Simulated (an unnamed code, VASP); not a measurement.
**GaGeTe in two plane-wave programs**

One calculation is typed for both programs; each brings its own data sets and cutoff. How far apart do they land?

Method: plane waves, with VASP 6.6.1 beside it; single point at PBEsol, in the unnamed code.

## Step 1: The structure

It takes space group R-3m (No. 166, trigonal). The conventional cell has a = 4.072 Å, b = 4.072 Å, c = 36.015 Å, α = 90.00°, β = 90.00°, γ = 120.00°. Nearest to Te lie 3 Ga at 2.67 Å. Nearest to Ge lie 1 Ga at 2.44 Å and 3 Ge at 2.48 Å. Nearest to Ga lie 1 Ge at 2.44 Å and 3 Te at 2.67 Å. Farther neighbours and most contacts between anions are not listed.

Structure file:

```xyz
6
Lattice="2.0361 1.1755 12.0049 -2.0361 1.1755 12.0049 0.0000 -2.3511 12.0049" Properties=species:S:1:pos:R:3 pbc="T T T"
Te    0.0000    0.0000   31.9222
Te    0.0000    0.0000    4.0925
Ge    0.0000    0.0000   24.4095
Ge    0.0000    0.0000   11.6053
Ga    0.0000    0.0000   26.8456
Ga    0.0000    0.0000    9.1691
```

## Step 2: VASP: single point, PBEsol

A single point gives forces, pressure and levels at one fixed geometry, so differences don't come from the geometry; what else differs is listed under the comparison.

Lines of VASP's logs that name or quote its potential files are left out.

INCAR reads:

```
SYSTEM = GaGeTe
PREC = Accurate
ENCUT = 410
EDIFF = 1E-05
NELM = 100
ISMEAR = 0
SIGMA = 0.05
LREAL = .FALSE.
ALGO = Normal
GGA = PS
NBANDS = 40
LORBIT = 11
LWAVE = .FALSE.
LCHARG = .FALSE.
KPAR = 4
```

POSCAR reads:

```
GaGeTe
1.0
    2.0360825463      1.1755328062     12.0049082522
   -2.0360825463      1.1755328062     12.0049082522
    0.0000000000     -2.3510656124     12.0049082522
Te Ge Ga
2 2 2
Direct
    0.8863652500      0.8863652500      0.8863652500
    0.1136347500      0.1136347500      0.1136347500
    0.6777631300      0.6777631300      0.6777631300
    0.3222368700      0.3222368700      0.3222368700
    0.7454070300      0.7454070300      0.7454070300
    0.2545929700      0.2545929700      0.2545929700
```

KPOINTS reads:

```
Automatic mesh
0
Gamma
6 6 6
0 0 0
```

Potentials, in the order of the species: Te, Ge_d and Ga_d (PBE family, release 64).

Command:

```console
mpirun -np 4 vasp_std
```

Numbers of over 12 decimals in the logs are rounded to 6 here.

The program printed:

```text
[banner, memory and clock lines left out]
running    4 mpi-ranks, on    1 nodes
 distrk:  each k-point on    1 cores,    4 groups
 distr:  one band on    1 cores,    1 groups

 POSCAR found type information on POSCAR TeGeGa
 POSCAR found :  3 types and       6 ions
|                                                                             |
|               ----> ADVICE to this user running VASP <----                  |
|                                                                             |
|     You enforced a specific xc type in the INCAR file but a different       |
|     [... a line on the potential file left out ...]
|     I HOPE YOU KNOW WHAT YOU ARE DOING!                                     |
|                                                                             |

 LDA part: xc-table for (Slater+PW92), standard interpolation
 POSCAR, INCAR and KPOINTS ok, starting setup
 FFT: planning ... GRIDC
 FFT: planning ... GRID_SOFT
 FFT: planning ... GRID
 WAVECAR not read
 entering main loop
       N       E                     dE             d eps       ncg     rms          rms(c)
DAV:   1     0.575206055695E+03    0.57521E+03   -0.27961E+04  2992   0.268E+03
DAV:   2     0.827471042505E+02   -0.49246E+03   -0.47585E+03  2632   0.767E+02
DAV:   3    -0.188723127265E+02   -0.10162E+03   -0.10007E+03  2992   0.196E+02
DAV:   4    -0.250578924703E+02   -0.61856E+01   -0.61673E+01  3112   0.574E+01
DAV:   5    -0.252563202855E+02   -0.19843E+00   -0.19839E+00  3256   0.103E+01    0.829E+00
DAV:   6    -0.249189078915E+02    0.33741E+00   -0.43007E-01  3296   0.682E+00    0.472E+00
DAV:   7    -0.248158239376E+02    0.10308E+00   -0.45578E-01  3032   0.398E+00    0.635E-01
DAV:   8    -0.248209500282E+02   -0.51261E-02   -0.11959E-01  3136   0.264E+00    0.548E-01
DAV:   9    -0.248215613474E+02   -0.61132E-03   -0.68204E-03  3256   0.683E-01    0.430E-01
DAV:  10    -0.248216336227E+02   -0.72275E-04   -0.12604E-03  3312   0.230E-01    0.709E-02
DAV:  11    -0.248216018392E+02    0.31783E-04   -0.84298E-04  3280   0.172E-01    0.688E-02
DAV:  12    -0.248216225516E+02   -0.20712E-04   -0.25400E-04  2656   0.966E-02    0.271E-02
DAV:  13    -0.248216307151E+02   -0.81634E-05   -0.14564E-05  2168   0.307E-02
   1 F= -.24821631E+02 E0= -.24821630E+02  d E =-.227097E-05
```

From OUTCAR (step 2):

```text
ion  position               nearest neighbor table
   1  0.886  0.886  0.886-   6 2.67   6 2.67   6 2.67
   2  0.114  0.114  0.114-   5 2.67   5 2.67   5 2.67
   3  0.678  0.678  0.678-   5 2.44   4 2.48   4 2.48   4 2.48
   4  0.322  0.322  0.322-   6 2.44   3 2.48   3 2.48   3 2.48
   5  0.745  0.745  0.745-   3 2.44   2 2.67   2 2.67   2 2.67
   6  0.255  0.255  0.255-   4 2.44   1 2.67   1 2.67   1 2.67

  LATTYP: Found a trigonal (rhomboedric) cell.
 ALAT       =    12.2329608704
 COS(alpha) =     0.9445938996

 Subroutine GETGRP returns: Found 12 space group operations
 (whereof 12 operations were pure point group operations)

The static configuration has the point symmetry D_3d.

 Found     32 irreducible k-points:

   k-points           NKPTS =     32   k-points in BZ     NKDIM =     32   number of bands    NBANDS=     40

   dimension x,y,z NGX =    84 NGY =   84 NGZ =   84
   dimension x,y,z NGXF=   168 NGYF=  168 NGZF=  168

   ENCUT  =  410.0 eV  30.13 Ry    5.49 a.u.  20.20 20.20 20.20*2*pi/ulx,y,z

   NELECT =      66.0000    total number of electrons

 k-points in reciprocal lattice and weights: Automatic mesh
   0.00000000  0.00000000  0.00000000       0.005
   0.16666667  0.00000000 -0.00000000       0.028
   0.33333333  0.00000000  0.00000000       0.028
   0.50000000  0.00000000 -0.00000000       0.014
   0.16666667  0.16666667 -0.00000000       0.028
   0.33333333  0.16666667  0.00000000       0.056
   0.50000000  0.16666667 -0.00000000       0.056
  -0.33333333  0.16666667  0.00000000       0.056
  -0.16666667  0.16666667  0.00000000       0.028
[...]
-0.33333333  0.50000000  0.33333333       0.028
   0.50000000  0.50000000  0.50000000       0.005

 average (electrostatic) potential at core
       1 -90.1528       2 -90.1528       3 -74.6080       4 -74.6080       5 -66.2651
       6 -66.2651

 E-fermi :   4.3345

 k-point     1 :       0.0000    0.0000    0.0000
  band No.  band energies     occupation
    ...
     29       3.1121      2.00000
     30       3.1121      2.00000
     31       3.1830      2.00000
     32       3.6029      2.00000
     33       3.6029      2.00000
     34       4.6539      0.00000
     35       5.3980      0.00000
     36       5.7454      0.00000
     37       6.8903      0.00000
     38       6.8903      0.00000
    ...

 k-point     2 :       0.1667    0.0000   -0.0000
  band No.  band energies     occupation
    ...
     29       2.4840      2.00000
     30       2.6028      2.00000
     31       2.6449      2.00000
     32       3.2093      2.00000
     33       3.4679      2.00000
     34       5.5819      0.00000
     35       6.0262      0.00000
     36       6.3601      0.00000
     37       6.8799      0.00000
     38       7.4543      0.00000
    ...

 k-point     3 :       0.3333    0.0000    0.0000
  band No.  band energies     occupation
    ...
     29       1.8138      2.00000
     30       1.9647      2.00000
     31       2.0602      2.00000
     32       2.5984      2.00000
     33       3.0561      2.00000
     34       5.0135      0.00000
     35       5.5317      0.00000
     36       5.9202      0.00000
     37       6.2928      0.00000
     38       7.8287      0.00000
    ...

  Total       -0.8001238     -0.8001238     -0.7129758      0.0000000     -0.0000000      0.0000000
  in kB       -7.4357972     -7.4357972     -6.6259039      0.0000000     -0.0000000      0.0000000
  external PRESSURE =      -7.1658328 kB  Pullay stress =       0.0000000 kB

  energy-cutoff  :      410.00
  volume of cell :      172.40
      direct lattice vectors                 reciprocal lattice vectors
     2.036082546  1.175532806 12.004908252     0.245569612  0.141779681  0.027766421
    -2.036082546  1.175532806 12.004908252    -0.245569612  0.141779681  0.027766421
     0.000000000 -2.351065612 12.004908252     0.000000000 -0.283559363  0.027766421

 POSITION                                       TOTAL-FORCE (eV/Angst)
 -----------------------------------------------------------------------------------
      0.00000      0.00000     31.92220         0.000000      0.000000     -0.040421
      0.00000      0.00000      4.09252         0.000000      0.000000      0.040421
      0.00000      0.00000     24.40945         0.000000      0.000000     -0.028334
      0.00000      0.00000     11.60527         0.000000     -0.000000      0.028334
      0.00000      0.00000     26.84563         0.000000     -0.000000     -0.036426
      0.00000      0.00000      9.16910         0.000000      0.000000      0.036426
 -----------------------------------------------------------------------------------
    total drift:                                0.000000      0.000000     -0.000000

  FREE ENERGIE OF THE ION-ELECTRON SYSTEM (eV)
  ---------------------------------------------------
  free  energy   TOTEN  =       -24.8216307151 eV

  energy  without entropy=      -24.8216284441  energy(sigma->0) =      -24.82162958

 total charge
# of ion       s       p       d       tot
------------------------------------------
    1        1.379   2.002   0.028   3.410
    2        1.379   2.002   0.028   3.410
    3        1.126   1.237  10.015  12.377
    4        1.126   1.237  10.015  12.377
    5        0.917   0.730   9.977  11.624
    6        0.917   0.730   9.977  11.624
--------------------------------------------------
tot          6.844   7.937  40.040  54.822

[... 3 further parts left out ...]
```

The run ends at a pressure of -0.72 GPa, with forces up to 0.040 eV/Å.

## Step 3: unnamed code: single point, PBEsol

The unnamed code runs on its default PAW (the set named soft_2) files.

The same cell, functional, mesh and smearing now go to the unnamed code, which takes its cutoff from its data sets.

input.yaml reads:

```yaml
crystal:
  lattice:
    - [2.0360825463, 1.1755328062, 12.0049082522]
    - [-2.0360825463, 1.1755328062, 12.0049082522]
    - [0.0, -2.3510656124, 12.0049082522]
  atoms:
    - { symbol: Te, position: [0.88636525, 0.88636525, 0.88636525] }
    - { symbol: Te, position: [0.11363475, 0.11363475, 0.11363475] }
    - { symbol: Ge, position: [0.67776313, 0.67776313, 0.67776313] }
    - { symbol: Ge, position: [0.32223687, 0.32223687, 0.32223687] }
    - { symbol: Ga, position: [0.74540703, 0.74540703, 0.74540703] }
    - { symbol: Ga, position: [0.25459297, 0.25459297, 0.25459297] }
hamiltonian:
  xc: pbesol
  pseudopotentials: { kind: paw }
kpoints:
  mp_grid: { grid: [6, 6, 6] }
scf:
  occupations: { method: gaussian, width: 0.05 }
  n_extra_bands: 5
output:
  forces: true
  stress: true
  eigenvalues: true
```

Command:

```console
dft run input.yaml --threads 4 --pin off --max-ram 9216MiB --backend cpu --events-out ev --progress --plain --runs-dir out
```

The program printed:

```text
basis.fft_grid_basis auto: the FFT boxes are laid along the combinations [[1, 0, -1], [0, 1, -1], [0, 0, 1]] of the cell's own vectors, 4.072, 4.072 and 12.233 Å long. The dense box has 30×30×90 points. Along the cell's own vectors, as sized, it would have 90×90×90, 9.00 times as many. Of the 12 symmetry operations that the crystal satisfies within crystal.symmetry.tolerance (time reversal apart; of a slab, those tha [...]
scf.n_extra_bands = 5 over 43 filled bands (N_el = 86.0): the run solves 48 bands
Engine: dft, aarch64-unknown-linux-gnu
Pseudopotentials: kind: paw
Pseudopotential: Te, paw, valence charge 16, recommended cutoff 420 eV (normal), Te.paw
Pseudopotential: Ge, paw, valence charge 14, recommended cutoff 420 eV (normal), Ge.paw
Pseudopotential: Ga, paw, valence charge 13, recommended cutoff 420 eV (normal), Ga.paw
Functional definition: PBEsol
  exchange = pbesol_x
  correlation = pbesol_c
Crystal: 6 atoms, lattice volume = 172.401 Å³
Basis set: ecut = 420 eV, 3383 PW (Γ), FFT grids on a1−a3, a2−a3, a3, exchange–correlation on 60×60×180 points (8 copies of the dense FFT grid, shifted against one another)
Bands: 48, of which v1, the nominal top of the filled ones, is band 43 counted from 1 (42 counted from 0)
Symmetry: 12 space group operations
Space group: R-3m (ITA 166), of the structure as read, at distance tolerance 5.6e-5 Å
k-points: 32 of 216
Non-local potential: Te, projectors of the file, l = 0: 2, l = 1: 2, l = 2: 2, l = 3: 2
Non-local potential: Ge, projectors of the file, l = 0: 2, l = 1: 2, l = 2: 3, l = 3: 1
Non-local potential: Ga, projectors of the file, l = 0: 2, l = 1: 2, l = 2: 3, l = 3: 1
PAW form: soft (Blöchl's): semilocal exchange-correlation on the pseudo side does not see the compensation charge
PAW frozen core: Te, regenerated for the run's functional, and the local potential with it (the file was generated under x = pbe(κ = 0.804, μ = 0.219515), c = pbe(β = 0.066725))
PAW frozen core: Ge, regenerated for the run's functional, and the local potential with it (the file was generated under x = pbe(κ = 0.804, μ = 0.219515), c = pbe(β = 0.066725))
PAW frozen core: Ga, regenerated for the run's functional, and the local potential with it (the file was generated under x = pbe(κ = 0.804, μ = 0.219515), c = pbe(β = 0.066725))
PAW one-centre angular grid: Te, 590 points (default); XC on 64 Gauss nodes
PAW one-centre angular grid: Ge, 590 points (default); XC on 64 Gauss nodes
PAW one-centre angular grid: Ga, 590 points (default); XC on 64 Gauss nodes
Initial density: superposition of atomic densities (neutral atoms: chi_scale 0, normalization atom), corrected by the library's trained network
Initial wavefunctions: pseudopotential atomic-orbital guess
Functional: x = pbesol(κ = 0.804, μ = 0.123457), c = pbesol(β = 0.046)
SCF iter   1: F=—  HF=-29797.635739 eV  |F-HF|=—  |Δ(HF+E_count)|=         —  Δρ=2.55e-3  dr2=1.62e-2  ethr=1.77e-3  ⟨swp⟩=6.4  Hψ=5862  notcnv=0
preconditioner: auto → Resta (q_TF=auto, 2.430 Å⁻¹)  ε∞=3.6  [insulator: Δε(μ)=0.258 eV  Ē_g=11.879 eV  σ=0.050 eV  W_gap=1.00  n_scr=44 (ndim 8)  ℏωp=19.2 eV  f_vac=0.118  D(μ)=0.00/eV (n_scr^D=0)  ε∞_Penn≈3.6]
SCF iter   2: F=—  HF=-29797.627549 eV  |F-HF|=—  |Δ(HF+E_count)|=   8.19e-3  Δρ=1.38e-3  dr2=4.65e-3  ethr=1.88e-5  ⟨swp⟩=2.2  Hψ=2875  notcnv=0
SCF iter   3: F=—  HF=-29797.627179 eV  |F-HF|=—  |Δ(HF+E_count)|=   3.70e-4  Δρ=3.90e-4  dr2=5.29e-4  ethr=5.41e-6  ⟨swp⟩=2.2  Hψ=2728  notcnv=0  defer=3
SCF iter   4: F=—  HF=-29797.627178 eV  |F-HF|=—  |Δ(HF+E_count)|=   1.07e-6  Δρ=1.73e-4  dr2=1.21e-4  ethr=6.15e-7  ⟨swp⟩=2.0  Hψ=2561  notcnv=0  defer=1
SCF iter   5: F=—  HF=-29797.627214 eV  |F-HF|=—  |Δ(HF+E_count)|=   3.61e-5  Δρ=6.97e-5  dr2=1.74e-5  ethr=1.40e-7  ⟨swp⟩=2.0  Hψ=1762  notcnv=0  defer=3
SCF iter   6: F=—  HF=-29797.627217 eV  |F-HF|=—  |Δ(HF+E_count)|=   3.01e-6  Δρ=2.33e-5  dr2=1.24e-6  ethr=2.02e-8  ⟨swp⟩=2.0  Hψ=2552  notcnv=0  defer=3
SCF iter   7: F=—  HF=-29797.627218 eV  |F-HF|=—  |Δ(HF+E_count)|=   9.75e-7  Δρ=9.34e-6  dr2=1.09e-7  ethr=1.44e-9  ⟨swp⟩=2.0  Hψ=2561  notcnv=0  defer=3
SCF iter   8: F=-29797.627218 eV  HF=-29797.627218 eV  |F-HF|=3.09e-8  |Δ(HF+E_count)|=   7.19e-8  Δρ=4.88e-6  dr2=2.78e-8  ethr=1.16e-10  ⟨swp⟩=9.0  Hψ=6410  notcnv=0
SCF 1 converged in 8 iterations: F = -29797.627218 eV  dr2 = 2.78e-8
  greatest PAW one-centre occupation: 0.998 electrons in one spin orbital (limit 2), on the Te atom at site 1 (counted from 0), in its partial waves of l = 2
SCF converged after 8 iterations
Free energy (F): -29797.627218 eV
Harris-Foulkes:  -29797.627218 eV  (|F-HF|=3.09e-8)
Internal energy: -29797.627216 eV  (E = F + TS)
E sigma→0 (E₀):  -29797.627217 eV
Entropy (-TS):   -0.000002 eV (-0.000 meV/atom)
Fermi energy:    7.285597 eV
--- Per-component energies (eV) ---
  E_band       = -1054.619124
  E_kinetic    = 814.881402
  E_local      = -13415.613890  (includes V_loc(G=0)·N_el)
  E_nonlocal   = 1075.280376
  E_hartree    = 6565.609349
  E_xc         = -532.759362
  E_vxc        = -452.633318  (∫ρ·V_xc dr)
  E_paw        = -17025.533607  (= ΣΔE_a)
  E_vpaw       = -2207.767617  (= ΣTr[D̂ρ^β])
  E_aug_tail   = 0.000010  (compensation charges beyond the density's cutoff)
  E_ewald      = -7283.802950
  E_core_change = 4.311458  (= ΣΔE_core)
  E_smearing   = -0.000002  (= −TS)
  E_closure    = 0.000000  (closes the sum)
  Σ components = -29797.627218   (vs F -29797.627218, Δ=0.00e0)
--- Forces (eV/Å), atoms counted from 1 ---
  atom   1  Te     0.00000000    -0.00000000    -0.01679812
  atom   2  Te     0.00000000     0.00000000     0.01679812
  atom   3  Ge     0.00000000     0.00000000    -0.03155565
  atom   4  Ge     0.00000000    -0.00000000     0.03155565
  atom   5  Ga    -0.00000000    -0.00000000    -0.00505128
  atom   6  Ga    -0.00000000     0.00000000     0.00505128
  max |Σ_I F_I| component: 5.20e-18 eV/Å
--- Stress (GPa, compression-positive) ---
       -0.583074       0.000000      -0.000000
        0.000000      -0.583074      -0.000000
        0.000000      -0.000000      -0.478822
  P = ⅓ Tr σ = -0.5483 GPa (-5.483 kbar)
--- Band table (eV; the first three rows and the last of 32) ---
  k-point 0: bands = [... 39 lower, 6.0704, 6.1414, 6.5578, 6.5578, 7.6004, 8.3776, 8.7156, 9.8434, ... 1 higher]
  k-point 1: bands = [... 39 lower, 5.5538, 5.6046, 6.1645, 6.4199, 8.5375, 8.9839, 9.3264, 9.8370, ... 1 higher]
  k-point 2: bands = [... 39 lower, 4.9260, 5.0075, 5.5546, 6.0056, 7.9744, 8.4807, 8.8900, 9.2501, ... 1 higher]
  k-point 31: bands = [... 39 lower, 5.9973, 6.5748, 6.5748, 7.1765, 7.3947, 7.9539, 8.7006, 9.8561, ... 1 higher]
```

Run time: 3.6 s. Hardware: 4 threads of Arm Neoverse V2, shared host; peak memory 0.66 GiB.

The run ends at a pressure of -0.55 GPa, with forces up to 0.032 eV/Å.

## Step 4: Comparison

Known differences besides the potentials themselves: the data sets hold 86 valence electrons in the unnamed code (default PAW (the set named soft_2) files) and 66 in VASP; the cutoff is 420 eV in the unnamed code and 410 eV in VASP; the unnamed code makes its cores anew for this functional, VASP keeps those of its PBE data sets; VASP leaves aspherical gradient terms in its spheres out (LASPH is not set), the unnamed code keeps them. Total energies have different zeros and are not compared.

The two programs side by side:

```csv
quantity,unnamed code,VASP,difference
pressure (GPa),-0.55,-0.72,+0.17
gap on the k mesh (eV),0.218,0.218,0.000
```

Forces (eV/Å; atoms numbered as in POSCAR):

```csv
atom,"unnamed code x, y, z","VASP x, y, z"
Te1,"0.000, 0.000, -0.017","0.000, 0.000, -0.040"
Te2,"0.000, 0.000, 0.017","0.000, 0.000, 0.040"
Ge3,"0.000, 0.000, -0.032","0.000, 0.000, -0.028"
Ge4,"0.000, 0.000, 0.032","0.000, 0.000, 0.028"
Ga5,"0.000, 0.000, -0.005","0.000, 0.000, -0.036"
Ga6,"0.000, 0.000, 0.005","0.000, 0.000, 0.036"
```

The forces differ by 13 meV/Å r.m.s., which is 64.3 % of the r.m.s. force of 0.02 eV/Å (both taken over all components). A gap on the mesh is an upper bound, since the band edges may lie between its points.

## Step 5: What the set-up changes

Further runs change the set-up of one program: the unnamed code's method, potentials or start, or VASP's data sets, cutoff or form of LDA. The table gives the unnamed code less VASP for each quantity, since a change that brings one quantity closer may part another.

```csv
run,r.m.s. force difference (meV/Å),pressure (GPa),gap on the k mesh (eV)
as above,13,0.17,4.8e-4
cores kept as stored,13,0.17,0.0023
The unnamed code's larger PAW set (cutoff 1300 eV),13,0.17,0.0039
norm-conserving potentials (cutoff 1120 eV),16,0.21,0.0035
```

Wall times of the further runs, in the table's order: the unnamed code 3.7 s, the unnamed code 31 s and the unnamed code 13 s, on 4 threads of Arm Neoverse V2, shared host.

## Step 6: Summary of results

* r.m.s. force difference (single point, PBEsol): 13 meV/Å

What this shows: The r.m.s. force difference is 13 meV/Å (single point, PBEsol), beyond the 12 meV/Å picked in this series as the mark of a large difference. Single point, PBEsol, cores kept as stored: the difference in gap on the k mesh goes from 4.8e-4 to 0.0023 eV. Single point, PBEsol, the unnamed code's larger PAW set (cutoff 1300 eV): the difference in gap on the k mesh goes from 4.8e-4 to 0.0039 eV. Single point, PBEsol, norm-conserving potentials (cutoff 1120 eV): the difference in gap on the k mesh goes from 4.8e-4 to 0.0035 eV. 1 further run of this series is not shown here. Such differences can come from data sets, numerical settings and the points named under the comparisons, not from the functional's error against experiment.

[Lines on the potential files, build, host, timing and source positions are cut from VASP's logs without a mark.]

[Logs are printed without paths, hosts, clocks, repeated set-up lines and the standing remarks that a program may print on its own settings, such as how far it seeks lower states.]

[Hosts, paths, dates, database ids (printed as entryN), source tags and the programs' standing remarks are cut or masked in the printed files.]
